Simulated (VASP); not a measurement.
# RhN2 (Pnnm) in VASP: further runs

RhN2 is run at these levels: r2SCAN; tasks: single point.

Program: VASP 6.6.1. These are calculated values, not measurements. Logs are shortened: lines on timing, memory, paths and dates and some standing lists are left out, and cuts for length are marked.

## (1) The cell of the first run

The structure is orthorhombic, space group Pnnm (No. 58). Conventional cell: a = 4.141 Å, b = 4.982 Å, c = 2.872 Å, α = 90.00°, β = 90.00°, γ = 90.00°. Rh (site symmetry 2/m) has 12 N at 2.13 to 2.98 Å and 2 Rh at 2.87 Å within 3.0 Å. Within 1.8 Å of N (site symmetry m) lie 1 N at 1.32 Å.

## (2) Single point, r2SCAN

Contents of POSCAR:

```
RhN2
1.0
    4.1413295895      0.0000000000      0.0000000000
    0.0000000000      4.9824038686      0.0000000000
    0.0000000000      0.0000000000      2.8718307249
Rh N
2 4
Direct
    0.5000000000      0.5000000000      0.5000000000
    0.0000000000      0.0000000000      0.0000000000
    0.3785100000      0.9149400000      0.5000000000
    0.6214900000      0.0850600000      0.5000000000
    0.1214900000      0.4149400000      0.0000000000
    0.8785100000      0.5850600000      0.0000000000
```

Contents of INCAR.step1:

```
  PREC = Accurate
  ENCUT = 520
  ISMEAR = -1
  SIGMA = 0.1
  LREAL = False
  LASPH = True
  NELM = 100
  NBANDS = 34
  GGA = PE
  ALGO = Normal
  EDIFF = 1E-4
  LWAVE = True
  LCHARG = False
```

Contents of INCAR.step2:

```
  PREC = Accurate
  ENCUT = 520
  EDIFF = 1E-7
  ISMEAR = -1
  SIGMA = 0.1
  LREAL = False
  LASPH = True
  NELM = 100
  ALGO = Normal
  ISIF = 2
  LWAVE = False
  LCHARG = False
  METAGGA = R2SCAN
  LMIXTAU = True
  NBANDS = 34
  ISTART = 1
```

Contents of KPOINTS:

```
regular mesh
0
Gamma
  6 5 8
```

Potentials or basis: VASP PAW PBE potentials, release 64 (Rh_pv, N).

The run is started by

```bash
cat potpaw_PBE.64/Rh_pv/POTCAR potpaw_PBE.64/N/POTCAR > POTCAR
cp INCAR.step1 INCAR
mpirun -np 1 vasp_std > vasp.out
cp INCAR.step2 INCAR
mpirun -np 1 vasp_std > vasp.out
```

OUTCAR:

```text
PREC = Accurate
   ENCUT = 520
   EDIFF = 1E-7
   ISMEAR = -1
   LREAL = False
   LASPH = True
   NELM = 100
   ISIF = 2
   METAGGA = R2SCAN
   ISTART = 1

 ion  position               nearest neighbor table
   1  0.500  0.500  0.500-   3 2.13   4 2.13   5 2.17   6 2.17   5 2.17   6 2.17
   2  0.000  0.000  0.000-   5 2.13   6 2.13   3 2.17   4 2.17   3 2.17   4 2.17
   3  0.379  0.915  0.500-   4 1.32   1 2.13   2 2.17   2 2.17
   4  0.621  0.085  0.500-   3 1.32   1 2.13   2 2.17   2 2.17
   5  0.121  0.415  0.000-   6 1.32   2 2.13   1 2.17   1 2.17
   6  0.879  0.585  0.000-   5 1.32   2 2.13   1 2.17   1 2.17

  LATTYP: Found a simple orthorhombic cell.
 ALAT       =     2.8718307249
 B/A-ratio  =     1.4420521215
 C/A-ratio  =     1.7349225445

  Lattice vectors:

 A1 = (   0.0000000000,   0.0000000000,   2.8718307249)
 A2 = (   4.1413295895,   0.0000000000,   0.0000000000)
 A3 = (   0.0000000000,   4.9824038686,   0.0000000000)

Analysis of symmetry for initial positions (statically):
=====================================================================
 Subroutine PRICEL returns:
 Original cell was already a primitive cell.

 Routine SETGRP: Setting up the symmetry group for a
 simple orthorhombic supercell.

 Subroutine GETGRP returns: Found  8 space group operations
 (whereof  4 operations were pure point group operations)
 out of a pool of  8 trial point group operations.

The static configuration has the point symmetry C_2h.
 The point group associated with its full space group is D_2h.

Analysis of symmetry for dynamics (positions and initial velocities):
=====================================================================
 Subroutine PRICEL returns:
 Original cell was already a primitive cell.

 Routine SETGRP: Setting up the symmetry group for a
 simple orthorhombic supercell.

 Subroutine GETGRP returns: Found  8 space group operations
 (whereof  4 operations were pure point group operations)
 out of a pool of  8 trial point group operations.

The dynamic configuration has the point symmetry C_2h.
 The point group associated with its full space group is D_2h.

 Subroutine INISYM returns: Found  8 space group operations
 (whereof  4 operations are pure point group operations),
 and found     1 'primitive' translations

----------------------------------------------------------------------------------------

                                     Primitive cell

  volume of cell :      59.2567

  direct lattice vectors                    reciprocal lattice vectors
     4.141329589  0.000000000  0.000000000     0.241468344  0.000000000  0.000000000
     0.000000000  4.982403869  0.000000000     0.000000000  0.200706331  0.000000000
     0.000000000  0.000000000  2.871830725     0.000000000  0.000000000  0.348209938

  length of vectors
     4.141329589  4.982403869  2.871830725     0.241468344  0.200706331  0.348209938

  position of ions in fractional coordinates (direct lattice)
     0.500000000  0.500000000  0.500000000
     0.000000000  0.000000000  0.000000000
     0.378510000  0.914940000  0.500000000
     0.621490000  0.085060000  0.500000000
     0.121490000  0.414940000  0.000000000
     0.878510000  0.585060000  0.000000000

  ion indices of the primitive-cell ions
   primitive index   ion index
                 1           1
                 2           2
                 3           3
                 4           4
                 5           5
                 6           6

----------------------------------------------------------------------------------------

 KPOINTS: regular mesh

Automatic generation of k-mesh.
 Grid dimensions read from file:
 generate k-points for:    6    5    8

 Generating k-lattice:

  Cartesian coordinates                     Fractional coordinates (reciprocal lattice)
     0.040244724  0.000000000  0.000000000     0.166666667  0.000000000  0.000000000
     0.000000000  0.040141266  0.000000000     0.000000000  0.200000000  0.000000000
     0.000000000  0.000000000  0.043526242     0.000000000  0.000000000  0.125000000

  Length of vectors
     0.040244724  0.040141266  0.043526242

  Shift w.r.t. Gamma in fractional coordinates (k-lattice)
     0.000000000  0.000000000  0.000000000

 Subroutine IBZKPT returns following result:
 ===========================================

 Found     60 irreducible k-points:

 Following reciprocal coordinates:
            Coordinates               Weight
  0.000000  0.000000  0.000000      1.000000
  0.166667  0.000000  0.000000      2.000000
  0.333333  0.000000  0.000000      2.000000
  0.500000  0.000000  0.000000      1.000000
  0.000000  0.200000  0.000000      2.000000
  0.166667  0.200000  0.000000      4.000000
[... 16 lines left out ...]
  0.333333  0.400000  0.125000      8.000000
  0.500000  0.400000  0.125000      4.000000
 [... further k-points ...]
   k-points           NKPTS =     60   k-points in BZ     NKDIM =     60   number of bands    NBANDS=     34
   number of dos      NEDOS =    301   number of ions     NIONS =      6
   total plane-waves  NPLWV =  30720
   dimension x,y,z NGX =    32 NGY =   40 NGZ =   24
   dimension x,y,z NGXF=    64 NGYF=   80 NGZF=   48
   ions per type =               2   4
   NGX,Y,Z   is equivalent  to a cutoff of  12.85, 13.35, 13.89 a.u.
   NGXF,Y,Z  is equivalent  to a cutoff of  25.69, 26.69, 27.79 a.u.
 SYSTEM =  unknown system
   PREC   = accura    normal or accurate (medium, high low for compatibility)
   ISTART =      1    job   : 0-new  1-cont  2-samecut
   ICHARG =      0    charge: 1-file 2-atom 10-const
   ISPIN  =      1    spin polarized calculation?
   LNONCOLLINEAR =      F non collinear calculations
   LSORBIT =      F    spin-orbit coupling
   LASPH  =      T    aspherical Exc in radial PAW
   ENCUT  =  520.0 eV  38.22 Ry    6.18 a.u.   7.70  9.26  5.34*2*pi/ulx,y,z
   NELM   =    100;   NELMIN=  2; NELMDL=  0     # of ELM steps
   EDIFF  = 0.1E-06   stopping-criterion for ELM
   LREAL  =      F    real-space projection
   EDIFFG = 0.1E-05   stopping-criterion for IOM
   NSW    =      0    number of steps for IOM
   IBRION =     -1    ionic relax: 0-MD 1-quasi-New 2-CG
   NFREE  =      0    steps in history (QN), initial steepest desc. (CG)
   ISIF   =      2    stress and relaxation
   ISYM   =      2    0-nonsym 1-usesym 2-fastsym
   POTIM  = 0.5000    time-step for ionic-motion
   TEBEG  =    0.0;   TEEND  =   0.0 temperature during run
   PSTRESS=    0.0 pullay stress
   NELECT =      50.0000    total number of electrons
   NUPDOWN=      -1.0000    fix difference up-down
   EMIN   =  10.00;   EMAX   =-10.00  energy-range for DOS
   EFERMI =   0.00;   METHOD = LEGACY
   ISMEAR =    -1;   SIGMA  =   0.10  broadening in eV -4-tet -1-fermi 0-gaus
   EFERMI_NEDOS =   21; number of points for ismear=-14 and -15
   IALGO  =     38    algorithm
   IMIX   =      4    mixing-type and parameters
     AMIX     =   0.40;   BMIX     =  1.00
     AMIX_MAG =   1.60;   BMIX_MAG =  1.00
  volume/ion in A,a.u.               =       9.88        66.65
  Fermi-wavevector in a.u.,A,eV,Ry     =   1.546983  2.923375 32.560885  2.393158
  Thomas-Fermi vector in A             =   2.652142
   LORBIT       =      0    0 simple, 1 ext, 2 COOP (PROOUT), +10 PAW based schemes
   METAGGA = R2SCAN    functional components
   LHFCALC =     F    Hartree Fock is set to
   AEXX    =    0.0000 exact exchange contribution
   IVDW    =     0    specifies the selected vdW correction
   LEPSILON=     F    determine dielectric tensor
   LRPA    =     F    only Hartree local field effects (RPA)
 non-spin polarized calculation
  energy-cutoff  :      520.00
  volume of cell :       59.26
 maximum number of plane-waves:      1616
 NGX is ok and might be reduce to    32
   NGX = 15   NGY = 19   NGZ = 11

 number of electron      49.9999996 magnetization

 Free energy of the ion-electron system (eV)
  ---------------------------------------------------
  ext. energy  EPLUGINS =         0.00000000
  ---------------------------------------------------
  free energy    TOTEN  =       -83.32444679 eV

  energy without entropy =      -83.22338720  energy(sigma->0) =      -83.27391699

 E-fermi :   8.2008     XC(G=0): -13.5466

 val. band max:        8.1775300305   @ k =   0.1667   0.0000   0.3750
 cond. band min:       8.2048711454   @ k =   0.3333   0.0000   0.1250
 fundamental gap:      0.0273411150
 Fermi energy:         8.2007956468

 k-point     1 :       0.0000    0.0000    0.0000
  band No.  band energies     occupation
      1     -40.1174      2.00000
      2     -40.1121      2.00000
      3     -40.0570      2.00000
      4     -40.0485      2.00000
      5     -39.9535      2.00000
      6     -39.9344      2.00000
[... 26 lines left out ...]
     33      17.1686      0.00000
     34      19.4318      0.00000

 k-point     2 :       0.1667    0.0000    0.0000
  band No.  band energies     occupation
      1     -40.1175      2.00000
      2     -40.1127      2.00000
      3     -40.0564      2.00000
      4     -40.0490      2.00000
      5     -39.9529      2.00000
      6     -39.9361      2.00000
[... 26 lines left out ...]
     33      17.9740      0.00000
     34      18.6977      0.00000

 k-point     3 :       0.3333    0.0000    0.0000
  band No.  band energies     occupation
      1     -40.1174      2.00000
      2     -40.1144      2.00000
      3     -40.0547      2.00000
      4     -40.0504      2.00000
      5     -39.9505      2.00000
      6     -39.9406      2.00000
[... 26 lines left out ...]
     33      18.8448      0.00000
     34      19.0973      0.00000
[... 704 lines left out ...]
 k-point    23 :       0.3333    0.4000    0.1250
  band No.  band energies     occupation
      1     -40.1136      2.00000
      2     -40.1126      2.00000
      3     -40.0850      2.00000
      4     -40.0837      2.00000
      5     -39.9432      2.00000
      6     -39.9403      2.00000
[... 26 lines left out ...]
     33      18.1494      0.00000
     34      18.7490      0.00000

 k-point    24 :       0.5000    0.4000    0.1250
  band No.  band energies     occupation
      1     -40.1142      2.00000
      2     -40.1142      2.00000
      3     -40.0843      2.00000
      4     -40.0843      2.00000
      5     -39.9415      2.00000
      6     -39.9415      2.00000
[... 26 lines left out ...]
     33      17.6879      0.00000
     34      17.6879      0.00000

 [... further k-points ...]

------------------------ aborting loop because EDIFF is reached ----------------------------------------

  FORCE on cell =-STRESS in cart. coord.  units (eV):
  Direction    XX          YY          ZZ          XY          YZ          ZX
  --------------------------------------------------------------------------------------
  -------------------------------------------------------------------------------------
  Total       -7.9719722     -6.9663257     -4.1303315      0.0000000      0.0000000      0.0000000
  in kB     -215.5454196   -188.3548463   -111.6755073      0.0000000      0.0000000      0.0000000
  external PRESSURE =    -171.8585911 kB  Pullay stress =       0.0000000 kB

 VOLUME and BASIS-vectors are now :
 -----------------------------------------------------------------------------
  energy-cutoff  :      520.00
  volume of cell :       59.26
      direct lattice vectors                 reciprocal lattice vectors
     4.141329589  0.000000000  0.000000000     0.241468344  0.000000000  0.000000000
     0.000000000  4.982403869  0.000000000     0.000000000  0.200706331  0.000000000
     0.000000000  0.000000000  2.871830725     0.000000000  0.000000000  0.348209938

 POSITION                                       TOTAL-FORCE (eV/Angst)
 -----------------------------------------------------------------------------------
      2.07066      2.49120      1.43592        -0.000000      0.000000      0.000000
      0.00000      0.00000      0.00000        -0.000000      0.000000      0.000000
      1.56753      4.55860      1.43592         0.499813      0.482805      0.000000
      2.57379      0.42380      1.43592        -0.499813     -0.482805     -0.000000
      0.50313      2.06740      0.00000        -0.499813      0.482805     -0.000000
      3.63820      2.91501      0.00000         0.499813     -0.482805      0.000000
 -----------------------------------------------------------------------------------
    total drift:                               -0.000000     -0.000000     -0.000000

  FREE ENERGIE OF THE ION-ELECTRON SYSTEM (eV)
  ---------------------------------------------------
  free  energy   TOTEN  =       -83.3244467877 eV

  energy  without entropy=      -83.2233872009  energy(sigma->0) =      -83.27391699
```

It took 7.3 min on 1 thread of Intel Xeon 8259CL, shared host; peak memory 0.24 GiB.

Results:

| Quantity | Value |
| --- | --- |
| Free energy | -83.3244 eV |
| Pressure | -17.2 GPa |
| Largest force | 0.695 eV/Å |
| Band gap on the k mesh | zero (bands 25 and 26 overlap by 2.20 eV) |

Forces in eV/Å, atoms in the order of the input:
```
Rh   0.000  0.000  0.000
Rh   0.000  0.000  0.000
N    0.500  0.483  0.000
N   -0.500 -0.483  0.000
N   -0.500  0.483  0.000
N    0.500 -0.483  0.000
```

Caveat: the stress differs along the axes, from -22 to -11 GPa; the PAW data sets were made with another functional, which shifts forces and pressure a little.

(Part 1 of 2 ends here.)

The gap in the log of VASP goes by the Fermi energy; the results here count the filled bands.